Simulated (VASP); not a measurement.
# ScGa3 (Pm-3m) in VASP: single point with PBEsol

Aim: the single point of ScGa3 with PBEsol.

Program: VASP 6.6.1. These are calculated values, not measurements. Logs are shortened: lines on timing, memory, paths and dates and some standing lists are left out, and cuts for length are marked.

## Step 1: The cell of the first run

The structure is cubic, space group Pm-3m (No. 221). The conventional cell has a = 4.047 Å, b = 4.047 Å, c = 4.047 Å, α = 90.00°, β = 90.00°, γ = 90.00°. Sc (site symmetry m-3m) has 12 Ga at 2.86 Å within 3.8 Å. Ga (site symmetry 4/mmm) has 4 Sc at 2.86 Å and 8 Ga at 2.86 Å within 3.8 Å.

## Step 2: Single point, PBEsol

The input, INCAR:

```
ALGO     = Fast           # electronic algorithm
EDIFF    = 1E-6           # SCF threshold, eV
ENCUT    = 520            # plane-wave cutoff, eV
GGA      = PS             # functional
ISIF     = 2              # what is computed and relaxed
ISMEAR   = 0              # smearing method
LASPH    = True           # aspherical terms in the spheres
LCHARG   = False          # write CHGCAR
LREAL    = False          # projectors in reciprocal space
LWAVE    = False          # write WAVECAR
NBANDS   = 33             # bands
NELM     = 100            # most SCF steps
PREC     = Accurate       # precision mode
SIGMA    = 0.1            # smearing width, eV
```

The input, KPOINTS:

```
k-points
0
Gamma
  22 22 22
```

The input, POSCAR:

```
ScGa3
1.0
    4.0466704599      0.0000000000      0.0000000000
    0.0000000000      4.0466704599      0.0000000000
    0.0000000000      0.0000000000      4.0466704599
Sc Ga
1 3
Direct
    0.0000000000      0.0000000000      0.0000000000
    0.0000000000      0.5000000000      0.5000000000
    0.5000000000      0.0000000000      0.5000000000
    0.5000000000      0.5000000000      0.0000000000
```

Potentials or basis: VASP PAW PBE potentials, release 64 (Sc_sv, Ga_d).

Started as:

```sh
$ cat potpaw_PBE.64/Sc_sv/POTCAR potpaw_PBE.64/Ga_d/POTCAR > POTCAR
$ mpirun -np 1 vasp_std > vasp.out
```

OUTCAR:

```text
EDIFF = 1E-6
   ENCUT = 520
   GGA = PS
   ISIF = 2
   ISMEAR = 0
   LASPH = True
   LREAL = False
   NELM = 100
   PREC = Accurate

 ion  position               nearest neighbor table
   1  0.000  0.000  0.000-   2 2.86   3 2.86   4 2.86   2 2.86   3 2.86   2 2.86   4 2.86   2 2.86
                             3 2.86   4 2.86   3 2.86   4 2.86
   2  0.000  0.500  0.500-   1 2.86   3 2.86   4 2.86   1 2.86   4 2.86   1 2.86   3 2.86   1 2.86
                             3 2.86   4 2.86   4 2.86   3 2.86
   3  0.500  0.000  0.500-   1 2.86   2 2.86   4 2.86   1 2.86   4 2.86   2 2.86   4 2.86   4 2.86
                             1 2.86   2 2.86   1 2.86   2 2.86
   4  0.500  0.500  0.000-   1 2.86   2 2.86   3 2.86   2 2.86   3 2.86   1 2.86   3 2.86   3 2.86
                             1 2.86   2 2.86   2 2.86   1 2.86

  LATTYP: Found a simple cubic cell.
 ALAT       =     4.0466704599

  Lattice vectors:

 A1 = (   4.0466704599,   0.0000000000,   0.0000000000)
 A2 = (   0.0000000000,   4.0466704599,   0.0000000000)
 A3 = (   0.0000000000,   0.0000000000,   4.0466704599)

Analysis of symmetry for initial positions (statically):
=====================================================================
 Subroutine PRICEL returns:
 Original cell was already a primitive cell.

 Routine SETGRP: Setting up the symmetry group for a
 simple cubic supercell.

 Subroutine GETGRP returns: Found 48 space group operations
 (whereof 48 operations were pure point group operations)
 out of a pool of 48 trial point group operations.

The static configuration has the point symmetry O_h .

Analysis of symmetry for dynamics (positions and initial velocities):
=====================================================================
 Subroutine PRICEL returns:
 Original cell was already a primitive cell.

 Routine SETGRP: Setting up the symmetry group for a
 simple cubic supercell.

 Subroutine GETGRP returns: Found 48 space group operations
 (whereof 48 operations were pure point group operations)
 out of a pool of 48 trial point group operations.

The dynamic configuration has the point symmetry O_h .

 Subroutine INISYM returns: Found 48 space group operations
 (whereof 48 operations are pure point group operations),
 and found     1 'primitive' translations

----------------------------------------------------------------------------------------

                                     Primitive cell

  volume of cell :      66.2664

  direct lattice vectors                    reciprocal lattice vectors
     4.046670460  0.000000000  0.000000000     0.247116737  0.000000000  0.000000000
     0.000000000  4.046670460  0.000000000     0.000000000  0.247116737  0.000000000
     0.000000000  0.000000000  4.046670460     0.000000000  0.000000000  0.247116737

  length of vectors
     4.046670460  4.046670460  4.046670460     0.247116737  0.247116737  0.247116737

  position of ions in fractional coordinates (direct lattice)
     0.000000000  0.000000000  0.000000000
     0.000000000  0.500000000  0.500000000
     0.500000000  0.000000000  0.500000000
     0.500000000  0.500000000  0.000000000

  ion indices of the primitive-cell ions
   primitive index   ion index
                 1           1
                 2           2
                 3           3
                 4           4

----------------------------------------------------------------------------------------

 KPOINTS: k-points

Automatic generation of k-mesh.
 Grid dimensions read from file:
 generate k-points for:   22   22   22

 Generating k-lattice:

  Cartesian coordinates                     Fractional coordinates (reciprocal lattice)
     0.011232579  0.000000000  0.000000000     0.045454545  0.000000000  0.000000000
     0.000000000  0.011232579  0.000000000     0.000000000  0.045454545  0.000000000
     0.000000000  0.000000000  0.011232579     0.000000000  0.000000000  0.045454545

  Length of vectors
     0.011232579  0.011232579  0.011232579

  Shift w.r.t. Gamma in fractional coordinates (k-lattice)
     0.000000000  0.000000000  0.000000000

 Subroutine IBZKPT returns following result:
 ===========================================

 Found    364 irreducible k-points:

 Following reciprocal coordinates:
            Coordinates               Weight
  0.000000  0.000000  0.000000      1.000000
  0.045455  0.000000  0.000000      6.000000
  0.090909  0.000000  0.000000      6.000000
  0.136364  0.000000  0.000000      6.000000
  0.181818  0.000000  0.000000      6.000000
  0.227273  0.000000  0.000000      6.000000
[... 16 lines left out ...]
  0.500000  0.045455  0.000000     12.000000
  0.090909  0.090909  0.000000     12.000000
 [... further k-points ...]
   k-points           NKPTS =    364   k-points in BZ     NKDIM =    364   number of bands    NBANDS=     33
   number of dos      NEDOS =    301   number of ions     NIONS =      4
   total plane-waves  NPLWV =  27000
   dimension x,y,z NGX =    30 NGY =   30 NGZ =   30
   dimension x,y,z NGXF=    60 NGYF=   60 NGZF=   60
   ions per type =               1   3
   NGX,Y,Z   is equivalent  to a cutoff of  12.32, 12.32, 12.32 a.u.
   NGXF,Y,Z  is equivalent  to a cutoff of  24.65, 24.65, 24.65 a.u.
 SYSTEM =  unknown system
   PREC   = accura    normal or accurate (medium, high low for compatibility)
   ISTART =      0    job   : 0-new  1-cont  2-samecut
   ICHARG =      2    charge: 1-file 2-atom 10-const
   ISPIN  =      1    spin polarized calculation?
   LNONCOLLINEAR =      F non collinear calculations
   LSORBIT =      F    spin-orbit coupling
   LASPH  =      T    aspherical Exc in radial PAW
   ENCUT  =  520.0 eV  38.22 Ry    6.18 a.u.   7.52  7.52  7.52*2*pi/ulx,y,z
   NELM   =    100;   NELMIN=  2; NELMDL= -5     # of ELM steps
   EDIFF  = 0.1E-05   stopping-criterion for ELM
   LREAL  =      F    real-space projection
   EDIFFG = 0.1E-04   stopping-criterion for IOM
   NSW    =      0    number of steps for IOM
   IBRION =     -1    ionic relax: 0-MD 1-quasi-New 2-CG
   NFREE  =      0    steps in history (QN), initial steepest desc. (CG)
   ISIF   =      2    stress and relaxation
   ISYM   =      2    0-nonsym 1-usesym 2-fastsym
   POTIM  = 0.5000    time-step for ionic-motion
   TEBEG  =    0.0;   TEEND  =   0.0 temperature during run
   PSTRESS=    0.0 pullay stress
   NELECT =      50.0000    total number of electrons
   NUPDOWN=      -1.0000    fix difference up-down
   EMIN   =  10.00;   EMAX   =-10.00  energy-range for DOS
   EFERMI =   0.00;   METHOD = LEGACY
   ISMEAR =     0;   SIGMA  =   0.10  broadening in eV -4-tet -1-fermi 0-gaus
   EFERMI_NEDOS =   21; number of points for ismear=-14 and -15
   IALGO  =     68    algorithm
   IMIX   =      4    mixing-type and parameters
     AMIX     =   0.40;   BMIX     =  1.00
     AMIX_MAG =   1.60;   BMIX_MAG =  1.00
  volume/ion in A,a.u.               =      16.57       111.80
  Fermi-wavevector in a.u.,A,eV,Ry     =   1.490391  2.816431 30.222165  2.221266
  Thomas-Fermi vector in A             =   2.603179
   LORBIT       =      0    0 simple, 1 ext, 2 COOP (PROOUT), +10 PAW based schemes
   GGA     = PS    functional components
   LHFCALC =     F    Hartree Fock is set to
   AEXX    =    0.0000 exact exchange contribution
   IVDW    =     0    specifies the selected vdW correction
   LEPSILON=     F    determine dielectric tensor
   LRPA    =     F    only Hartree local field effects (RPA)
 non-spin polarized calculation
 RMM-DIIS sequential band-by-band and
 Gauss-broadening in eV      SIGMA  =   0.10
  energy-cutoff  :      520.00
  volume of cell :       66.27
 maximum number of plane-waves:      1808
   NGX = 15   NGY = 15   NGZ = 15

 number of electron      50.0000060 magnetization

 Free energy of the ion-electron system (eV)
  ---------------------------------------------------
  ext. energy  EPLUGINS =         0.00000000
  ---------------------------------------------------
  free energy    TOTEN  =       -18.86141147 eV

  energy without entropy =      -18.85268434  energy(sigma->0) =      -18.85704791

 E-fermi :   6.6701     XC(G=0): -11.8077

 val. band max:        6.6685428190   @ k =   0.3182   0.2727   0.0455
 cond. band min:       6.6736558125   @ k =   0.2727   0.2727   0.0455
 fundamental gap:      0.0051129935
 Fermi energy:         6.6701091280

 k-point     1 :       0.0000    0.0000    0.0000
  band No.  band energies     occupation
      1     -42.3316      2.00000
      2     -21.1171      2.00000
      3     -21.1171      2.00000
      4     -21.1171      2.00000
      5      -8.5289      2.00000
      6      -8.4990      2.00000
[... 25 lines left out ...]
     32      11.7282      0.00000
     33      11.7283      0.00000

 k-point     2 :       0.0455    0.0000    0.0000
  band No.  band energies     occupation
      1     -42.3316      2.00000
      2     -21.1180      2.00000
      3     -21.1171      2.00000
      4     -21.1171      2.00000
      5      -8.5269      2.00000
      6      -8.4984      2.00000
[... 25 lines left out ...]
     32      11.7619      0.00000
     33      11.8802      0.00000

 k-point     3 :       0.0909    0.0000    0.0000
  band No.  band energies     occupation
      1     -42.3315      2.00000
      2     -21.1203      2.00000
      3     -21.1170      2.00000
      4     -21.1170      2.00000
      5      -8.5210      2.00000
      6      -8.4966      2.00000
[... 25 lines left out ...]
     32      11.8487      0.00000
     33      11.8577      0.00000

 k-point     4 :       0.1364    0.0000    0.0000
  band No.  band energies     occupation
      1     -42.3313      2.00000
      2     -21.1240      2.00000
      3     -21.1169      2.00000
      4     -21.1169      2.00000
      5      -8.5115      2.00000
      6      -8.4938      2.00000
[... 25 lines left out ...]
     32      11.9454      0.00000
     33      11.9662      0.00000

 k-point     5 :       0.1818    0.0000    0.0000
  band No.  band energies     occupation
      1     -42.3311      2.00000
      2     -21.1288      2.00000
      3     -21.1167      2.00000
      4     -21.1167      2.00000
      5      -8.4986      2.00000
      6      -8.4901      2.00000
[... 604 lines left out ...]
 k-point    22 :       0.4545    0.0455    0.0000
  band No.  band energies     occupation
      1     -42.3300      2.00000
      2     -21.1558      2.00000
      3     -21.1165      2.00000
      4     -21.1158      2.00000
      5      -8.4649      2.00000
      6      -8.4025      2.00000
[... 25 lines left out ...]
     32      10.8221      0.00000
     33      11.2164      0.00000

 k-point    23 :       0.5000    0.0455    0.0000
  band No.  band energies     occupation
      1     -42.3300      2.00000
      2     -21.1566      2.00000
      3     -21.1165      2.00000
      4     -21.1158      2.00000
      5      -8.4641      2.00000
      6      -8.3987      2.00000
[... 25 lines left out ...]
     32      10.8211      0.00000
     33      11.1389      0.00000

 k-point    24 :       0.0909    0.0909    0.0000
  band No.  band energies     occupation
      1     -42.3313      2.00000
      2     -21.1206      2.00000
      3     -21.1198      2.00000
      4     -21.1169      2.00000
      5      -8.5139      2.00000
      6      -8.4910      2.00000
[... 25 lines left out ...]
     32      11.9736      0.00000
     33      12.2246      0.00000

 [... further k-points ...]

------------------------ aborting loop because EDIFF is reached ----------------------------------------

  FORCE on cell =-STRESS in cart. coord.  units (eV):
  Direction    XX          YY          ZZ          XY          YZ          ZX
  --------------------------------------------------------------------------------------
  -------------------------------------------------------------------------------------
  Total        0.0743624      0.0743624      0.0743624      0.0000000      0.0000000      0.0000000
  in kB        1.7979215      1.7979215      1.7979215      0.0000000      0.0000000      0.0000000
  external PRESSURE =       1.7979215 kB  Pullay stress =       0.0000000 kB

 VOLUME and BASIS-vectors are now :
 -----------------------------------------------------------------------------
  energy-cutoff  :      520.00
  volume of cell :       66.27
      direct lattice vectors                 reciprocal lattice vectors
     4.046670460  0.000000000  0.000000000     0.247116737  0.000000000  0.000000000
     0.000000000  4.046670460  0.000000000     0.000000000  0.247116737  0.000000000
     0.000000000  0.000000000  4.046670460     0.000000000  0.000000000  0.247116737

 POSITION                                       TOTAL-FORCE (eV/Angst)
 -----------------------------------------------------------------------------------
      0.00000      0.00000      0.00000         0.000000      0.000000      0.000000
      0.00000      2.02334      2.02334         0.000000      0.000000      0.000000
      2.02334      0.00000      2.02334         0.000000      0.000000      0.000000
      2.02334      2.02334      0.00000         0.000000      0.000000      0.000000
 -----------------------------------------------------------------------------------
    total drift:                                0.000000      0.000000     -0.000000

  FREE ENERGIE OF THE ION-ELECTRON SYSTEM (eV)
  ---------------------------------------------------
  free  energy   TOTEN  =       -18.8614114735 eV

  energy  without entropy=      -18.8526843373  energy(sigma->0) =      -18.85704791
```

It took 8.8 min on 1 thread of Intel Xeon Platinum 8488C (Sapphire Rapids), shared host; peak memory 0.68 GiB.

What came out:

```yaml
Free_energy: -18.8614 eV
Pressure: 0.2 GPa
Band_gap_on_the_k_mesh: zero (bands 25 and 26 overlap by 3.74 eV)
```

Levels at points of the mesh, in eV from the Fermi level:
```
           k point  band 23  band 24  band 25  band 26  band 27  band 28
(0.00, 0.00, 0.00)    -2.07    -2.07    -2.07     1.76     1.76     1.76
(0.50, 0.00, 0.00)    -1.78    -1.31    -1.15     1.47     1.47     1.87
(0.50, 0.50, 0.00)    -4.54    -0.51    -0.51     1.37     1.99     2.33
(0.50, 0.50, 0.50)    -4.74    -3.18    -3.18    -3.18     2.41     2.60
```

Caveat: the PAW data sets were made with another functional, which shifts forces and pressure a little.
